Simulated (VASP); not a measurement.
# TiAs (P6_3/mmc) in VASP: further runs

TiAs is run at these levels: r2SCAN; tasks: single point.

Everything below comes from runs of VASP 6.6.1. Logs are shortened: lines on timing, memory, paths and dates and some standing lists are left out, and cuts for length are marked.

## (1) The cell of the first run

It takes space group P6_3/mmc (No. 194, hexagonal). Conventional cell: a = 3.836 Å, b = 3.836 Å, c = 6.312 Å, α = 90.00°, β = 90.00°, γ = 120.00°. Ti (site symmetry -3m) has 6 As at 2.72 Å and 2 Ti at 3.16 Å within 3.6 Å. Within 3.6 Å of As (site symmetry -6m2) lie 6 Ti at 2.72 Å.

## (2) Single point, r2SCAN (equal strain along all axes, cell held: +4.5 %)

POSCAR reads:

```
TiAs
1.0
    3.8357542976      0.0000000000      0.0000000000
   -1.9178771488      3.3218606644      0.0000000000
    0.0000000000      0.0000000000      6.3120849667
Ti As
2 2
Direct
    0.0000000000      0.0000000000      0.5000000000
    0.0000000000      0.0000000000      0.0000000000
    0.6666666667      0.3333333333      0.7500000000
    0.3333333333      0.6666666667      0.2500000000
```

INCAR.step1 reads:

```
ALGO = Normal
EDIFF = 1E-4
ENCUT = 520
GGA = PE
ISMEAR = 0
LASPH = True
LCHARG = False
LREAL = False
LWAVE = True
NBANDS = 25
NELM = 100
PREC = Accurate
SIGMA = 0.1
```

INCAR.step2 reads:

```
ALGO = Normal
EDIFF = 1E-7
ENCUT = 520
ISIF = 2
ISMEAR = 0
ISTART = 1
LASPH = True
LCHARG = False
LMIXTAU = True
LREAL = False
LWAVE = False
METAGGA = R2SCAN
NBANDS = 25
NELM = 100
PREC = Accurate
SIGMA = 0.1
```

KPOINTS reads:

```
k-points
0
Gamma
  18 18 10
```

Potentials or basis: VASP PAW PBE potentials, release 64 (Ti_sv, As).

The run is started by

```console
$ cat potpaw_PBE.64/Ti_sv/POTCAR potpaw_PBE.64/As/POTCAR > POTCAR
$ cp INCAR.step1 INCAR
$ mpirun -np 1 vasp_std > vasp.out
$ cp INCAR.step2 INCAR
$ mpirun -np 1 vasp_std > vasp.out
```

OUTCAR:

```text
EDIFF = 1E-7
   ENCUT = 520
   ISIF = 2
   ISMEAR = 0
   ISTART = 1
   LASPH = True
   LREAL = False
   METAGGA = R2SCAN
   NELM = 100
   PREC = Accurate

 ion  position               nearest neighbor table
   1  0.000  0.000  0.500-   3 2.72   4 2.72   3 2.72   4 2.72   3 2.72   4 2.72
   2  0.000  0.000  0.000-   3 2.72   4 2.72   3 2.72   4 2.72   3 2.72   4 2.72
   3  0.667  0.333  0.750-   1 2.72   2 2.72   1 2.72   2 2.72   1 2.72   2 2.72
   4  0.333  0.667  0.250-   1 2.72   2 2.72   1 2.72   2 2.72   1 2.72   2 2.72

  LATTYP: Found a hexagonal cell.
 ALAT       =     3.8357542976
 C/A-ratio  =     1.6455915778

  Lattice vectors:

 A1 = (   3.8357542976,   0.0000000000,   0.0000000000)
 A2 = (  -1.9178771488,   3.3218606644,   0.0000000000)
 A3 = (   0.0000000000,   0.0000000000,   6.3120849667)

Analysis of symmetry for initial positions (statically):
=====================================================================
 Subroutine PRICEL returns:
 Original cell was already a primitive cell.

 Routine SETGRP: Setting up the symmetry group for a
 hexagonal supercell.

 Subroutine GETGRP returns: Found 24 space group operations
 (whereof 12 operations were pure point group operations)
 out of a pool of 24 trial point group operations.

The static configuration has the point symmetry D_3d.
 The point group associated with its full space group is D_6h.

Analysis of symmetry for dynamics (positions and initial velocities):
=====================================================================
 Subroutine PRICEL returns:
 Original cell was already a primitive cell.

 Routine SETGRP: Setting up the symmetry group for a
 hexagonal supercell.

 Subroutine GETGRP returns: Found 24 space group operations
 (whereof 12 operations were pure point group operations)
 out of a pool of 24 trial point group operations.

The dynamic configuration has the point symmetry D_3d.
 The point group associated with its full space group is D_6h.

 Subroutine INISYM returns: Found 24 space group operations
 (whereof 12 operations are pure point group operations),
 and found     1 'primitive' translations

----------------------------------------------------------------------------------------

                                     Primitive cell

  volume of cell :      80.4276

  direct lattice vectors                    reciprocal lattice vectors
     3.835754298  0.000000000  0.000000000     0.260704915  0.150518053  0.000000000
    -1.917877149  3.321860664  0.000000000     0.000000000  0.301036106  0.000000000
     0.000000000  0.000000000  6.312084967     0.000000000  0.000000000  0.158426258

  length of vectors
     3.835754298  3.835754298  6.312084967     0.301036106  0.301036106  0.158426258

  position of ions in fractional coordinates (direct lattice)
     0.000000000  0.000000000  0.500000000
     0.000000000  0.000000000  0.000000000
     0.666666667  0.333333333  0.750000000
     0.333333333  0.666666667  0.250000000

  ion indices of the primitive-cell ions
   primitive index   ion index
                 1           1
                 2           2
                 3           3
                 4           4

----------------------------------------------------------------------------------------

 KPOINTS: k-points

Automatic generation of k-mesh.
 Grid dimensions read from file:
 generate k-points for:   18   18   10

 Generating k-lattice:

  Cartesian coordinates                     Fractional coordinates (reciprocal lattice)
     0.014483606  0.008362114  0.000000000     0.055555556 -0.000000000  0.000000000
     0.000000000  0.016724228  0.000000000     0.000000000  0.055555556  0.000000000
     0.000000000  0.000000000  0.015842626     0.000000000  0.000000000  0.100000000

  Length of vectors
     0.016724228  0.016724228  0.015842626

  Shift w.r.t. Gamma in fractional coordinates (k-lattice)
     0.000000000  0.000000000  0.000000000

 Subroutine IBZKPT returns following result:
 ===========================================

 Found    222 irreducible k-points:

 Following reciprocal coordinates:
            Coordinates               Weight
  0.000000  0.000000  0.000000      1.000000
  0.055556 -0.000000  0.000000      6.000000
  0.111111 -0.000000  0.000000      6.000000
  0.166667 -0.000000  0.000000      6.000000
  0.222222 -0.000000  0.000000      6.000000
  0.277778 -0.000000  0.000000      6.000000
[... 16 lines left out ...]
  0.333333  0.111111  0.000000     12.000000
  0.388889  0.111111  0.000000     12.000000
 [... further k-points ...]
   k-points           NKPTS =    222   k-points in BZ     NKDIM =    222   number of bands    NBANDS=     25
   number of dos      NEDOS =    301   number of ions     NIONS =      4
   total plane-waves  NPLWV =  43200
   dimension x,y,z NGX =    30 NGY =   30 NGZ =   48
   dimension x,y,z NGXF=    60 NGYF=   60 NGZF=   96
   ions per type =               2   2
   NGX,Y,Z   is equivalent  to a cutoff of  13.00, 13.00, 12.64 a.u.
   NGXF,Y,Z  is equivalent  to a cutoff of  26.00, 26.00, 25.28 a.u.
 SYSTEM =  unknown system
   PREC   = accura    normal or accurate (medium, high low for compatibility)
   ISTART =      1    job   : 0-new  1-cont  2-samecut
   ICHARG =      0    charge: 1-file 2-atom 10-const
   ISPIN  =      1    spin polarized calculation?
   LNONCOLLINEAR =      F non collinear calculations
   LSORBIT =      F    spin-orbit coupling
   LASPH  =      T    aspherical Exc in radial PAW
   ENCUT  =  520.0 eV  38.22 Ry    6.18 a.u.   7.13  7.13 11.74*2*pi/ulx,y,z
   NELM   =    100;   NELMIN=  2; NELMDL=  0     # of ELM steps
   EDIFF  = 0.1E-06   stopping-criterion for ELM
   LREAL  =      F    real-space projection
   EDIFFG = 0.1E-05   stopping-criterion for IOM
   NSW    =      0    number of steps for IOM
   IBRION =     -1    ionic relax: 0-MD 1-quasi-New 2-CG
   NFREE  =      0    steps in history (QN), initial steepest desc. (CG)
   ISIF   =      2    stress and relaxation
   ISYM   =      2    0-nonsym 1-usesym 2-fastsym
   POTIM  = 0.5000    time-step for ionic-motion
   TEBEG  =    0.0;   TEEND  =   0.0 temperature during run
   PSTRESS=    0.0 pullay stress
   NELECT =      34.0000    total number of electrons
   NUPDOWN=      -1.0000    fix difference up-down
   EMIN   =  10.00;   EMAX   =-10.00  energy-range for DOS
   EFERMI =   0.00;   METHOD = LEGACY
   ISMEAR =     0;   SIGMA  =   0.10  broadening in eV -4-tet -1-fermi 0-gaus
   EFERMI_NEDOS =   21; number of points for ismear=-14 and -15
   IALGO  =     38    algorithm
   IMIX   =      4    mixing-type and parameters
     AMIX     =   0.40;   BMIX     =  1.00
     AMIX_MAG =   1.60;   BMIX_MAG =  1.00
  volume/ion in A,a.u.               =      20.11       135.69
  Fermi-wavevector in a.u.,A,eV,Ry     =   1.228663  2.321836 20.539530  1.509613
  Thomas-Fermi vector in A             =   2.363580
   LORBIT       =      0    0 simple, 1 ext, 2 COOP (PROOUT), +10 PAW based schemes
   METAGGA = R2SCAN    functional components
   LHFCALC =     F    Hartree Fock is set to
   AEXX    =    0.0000 exact exchange contribution
   IVDW    =     0    specifies the selected vdW correction
   LEPSILON=     F    determine dielectric tensor
   LRPA    =     F    only Hartree local field effects (RPA)
 non-spin polarized calculation
 Gauss-broadening in eV      SIGMA  =   0.10
  energy-cutoff  :      520.00
  volume of cell :       80.43
 maximum number of plane-waves:      2208
 NGX is ok and might be reduce to    30
   NGX = 15   NGY = 15   NGZ = 23

 number of electron      33.9999982 magnetization

 Free energy of the ion-electron system (eV)
  ---------------------------------------------------
  ext. energy  EPLUGINS =         0.00000000
  ---------------------------------------------------
  free energy    TOTEN  =       -59.14350176 eV

  energy without entropy =      -59.12371992  energy(sigma->0) =      -59.13361084

 E-fermi :   6.4508     XC(G=0): -11.0759

 val. band max:        6.4502671048   @ k =   0.1111   0.0556   0.1000
 cond. band min:       6.4529740442   @ k =   0.0556   0.0556   0.3000
 fundamental gap:      0.0027069394
 Fermi energy:         6.4508118979

 k-point     1 :       0.0000    0.0000    0.0000
  band No.  band energies     occupation
      1     -53.7466      2.00000
      2     -53.7308      2.00000
      3     -28.9956      2.00000
      4     -28.9956      2.00000
      5     -28.9774      2.00000
      6     -28.9774      2.00000
[... 17 lines left out ...]
     24       8.9214      0.00000
     25      10.6927      0.00000

 k-point     2 :       0.0556   -0.0000    0.0000
  band No.  band energies     occupation
      1     -53.7465      2.00000
      2     -53.7307      2.00000
      3     -28.9967      2.00000
      4     -28.9959      2.00000
      5     -28.9784      2.00000
      6     -28.9776      2.00000
[... 17 lines left out ...]
     24       8.9153      0.00000
     25      10.3203      0.00000

 k-point     3 :       0.1111   -0.0000    0.0000
  band No.  band energies     occupation
      1     -53.7463      2.00000
      2     -53.7305      2.00000
      3     -29.0000      2.00000
      4     -28.9967      2.00000
      5     -28.9811      2.00000
      6     -28.9783      2.00000
[... 17 lines left out ...]
     24       8.8964      0.00000
     25       9.8911      0.00000

 k-point     4 :       0.1667   -0.0000    0.0000
  band No.  band energies     occupation
      1     -53.7460      2.00000
      2     -53.7302      2.00000
      3     -29.0050      2.00000
      4     -28.9979      2.00000
      5     -28.9854      2.00000
      6     -28.9793      2.00000
[... 17 lines left out ...]
     24       8.8697      0.00000
     25       9.4664      0.00000

 k-point     5 :       0.2222   -0.0000    0.0000
  band No.  band energies     occupation
      1     -53.7456      2.00000
      2     -53.7298      2.00000
      3     -29.0111      2.00000
      4     -28.9993      2.00000
      5     -28.9906      2.00000
      6     -28.9805      2.00000
[... 17 lines left out ...]
     24       9.0811      0.00000
     25       9.0916      0.00000

 k-point     6 :       0.2778   -0.0000    0.0000
  band No.  band energies     occupation
      1     -53.7452      2.00000
      2     -53.7294      2.00000
      3     -29.0176      2.00000
      4     -29.0009      2.00000
      5     -28.9961      2.00000
      6     -28.9817      2.00000
[... 17 lines left out ...]
     24       8.7879      0.00000
     25       9.5210      0.00000
[... 393 lines left out ...]
 k-point    21 :       0.2222    0.1111    0.0000
  band No.  band energies     occupation
      1     -53.7450      2.00000
      2     -53.7293      2.00000
      3     -29.0182      2.00000
      4     -29.0027      2.00000
      5     -28.9966      2.00000
      6     -28.9832      2.00000
[... 17 lines left out ...]
     24       8.9819      0.00000
     25       9.5604      0.00000

 k-point    22 :       0.2778    0.1111    0.0000
  band No.  band energies     occupation
      1     -53.7447      2.00000
      2     -53.7290      2.00000
      3     -29.0235      2.00000
      4     -29.0045      2.00000
      5     -29.0011      2.00000
      6     -28.9848      2.00000
[... 17 lines left out ...]
     24       8.7995      0.00000
     25       9.7621      0.00000

 k-point    23 :       0.3333    0.1111    0.0000
  band No.  band energies     occupation
      1     -53.7444      2.00000
      2     -53.7287      2.00000
      3     -29.0278      2.00000
      4     -29.0060      2.00000
      5     -29.0047      2.00000
      6     -28.9860      2.00000
[... 17 lines left out ...]
     24       8.7680      0.00000
     25       9.8103      0.00000

 k-point    24 :       0.3889    0.1111    0.0000
  band No.  band energies     occupation
      1     -53.7442      2.00000
      2     -53.7285      2.00000
      3     -29.0306      2.00000
      4     -29.0071      2.00000
      5     -29.0070      2.00000
      6     -28.9868      2.00000
[... 17 lines left out ...]
     24       8.8176      0.00000
     25       9.8231      0.00000

 [... further k-points ...]

------------------------ aborting loop because EDIFF is reached ----------------------------------------

  FORCE on cell =-STRESS in cart. coord.  units (eV):
  Direction    XX          YY          ZZ          XY          YZ          ZX
  --------------------------------------------------------------------------------------
  -------------------------------------------------------------------------------------
  Total       -5.8460088     -5.8460088     -7.0108808      0.0000000      0.0000000      0.0000000
  in kB     -116.4568446   -116.4568446   -139.6619619      0.0000000      0.0000000      0.0000000
  external PRESSURE =    -124.1918837 kB  Pullay stress =       0.0000000 kB

 VOLUME and BASIS-vectors are now :
 -----------------------------------------------------------------------------
  energy-cutoff  :      520.00
  volume of cell :       80.43
      direct lattice vectors                 reciprocal lattice vectors
     3.835754298  0.000000000  0.000000000     0.260704915  0.150518053  0.000000000
    -1.917877149  3.321860664  0.000000000     0.000000000  0.301036106  0.000000000
     0.000000000  0.000000000  6.312084967     0.000000000  0.000000000  0.158426258

 POSITION                                       TOTAL-FORCE (eV/Angst)
 -----------------------------------------------------------------------------------
      0.00000      0.00000      3.15604        -0.000000      0.000000      0.000000
      0.00000      0.00000      0.00000        -0.000000      0.000000      0.000000
      1.91788      1.10729      4.73406         0.000000     -0.000000      0.000000
     -0.00000      2.21457      1.57802        -0.000000      0.000000     -0.000000
 -----------------------------------------------------------------------------------
    total drift:                                0.000000      0.000000      0.000000

  FREE ENERGIE OF THE ION-ELECTRON SYSTEM (eV)
  ---------------------------------------------------
  free  energy   TOTEN  =       -59.1435017564 eV

  energy  without entropy=      -59.1237199235  energy(sigma->0) =      -59.13361084
```

Run time: 17 min. Hardware: 1 thread of Intel Xeon 6975P-C (Granite Rapids), shared host; peak memory 0.51 GiB.

What came out:

```
Free energy            : -59.1435 eV
Pressure               : -12.4 GPa
Band gap on the k mesh : zero (bands 17 and 18 overlap by 0.69 eV)
```

Caveat: the cell differs from its parent crystal (equal strain along all axes, cell held: +4.5 %); the cell stands under tension; the PAW data sets were made with another functional, which shifts forces and pressure a little.

(Part 1 of 2 ends here.)
